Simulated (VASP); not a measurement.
Input:

Space group Pm-3m (No. 221); a = 4.200 Å, b = 4.200 Å, c = 4.200 Å, α = 90.00°, β = 90.00°, γ = 90.00°

```json
[
 {"atom": "Ba", "site": "1a", "symmetry": "m-3m", "x": "0.0000", "y": "0.0000", "z": "0.0000"},
 {"atom": "Zr", "site": "1b", "symmetry": "m-3m", "x": "0.5000", "y": "0.5000", "z": "0.5000"},
 {"atom": "O", "site": "3c", "symmetry": "4/mm.m", "x": "0.0000", "y": "0.5000", "z": "0.5000"}
]
```

All values below come from vdW-DF-cx, VASP's PBE PAW potentials (set 64) (plane waves; VASP 6.6.1). Numerical set-up: 520 eV cut-off, 5×5×5 Γ-centred mesh, Gaussian smearing of 0.050 eV, potentials Ba_sv Zr_sv O.

Task: Give the energy at these volumes per atom, relative to the lowest: 13.92, 14.36, 14.81, 15.25, 15.69 Å³.

Result: 31.0, 7.6, 0.0, 5.9, 23.3 meV/atom. A third-order Birch-Murnaghan fit gives B0 = 161 GPa and B0′ = 4.4.

Measured: bulk modulus 189 GPa (computed value off by -14.8 %), as given by M. Sepliarsky et al., Physical Review B (2023), arXiv:2212.03924; a 4.191 Å (computed value off by +0.2 %), as given by Evaestov et al., (2010), arXiv:1010.1170. The calculation is for a static lattice, while the measured bulk modulus, a hold thermal and zero-point effects. These normally soften and expand a lattice, so they don't explain a computed bulk modulus that is too low or a computed a that is too long.

The compound is BaZrO3 in the cubic perovskite structure. It was relaxed first.
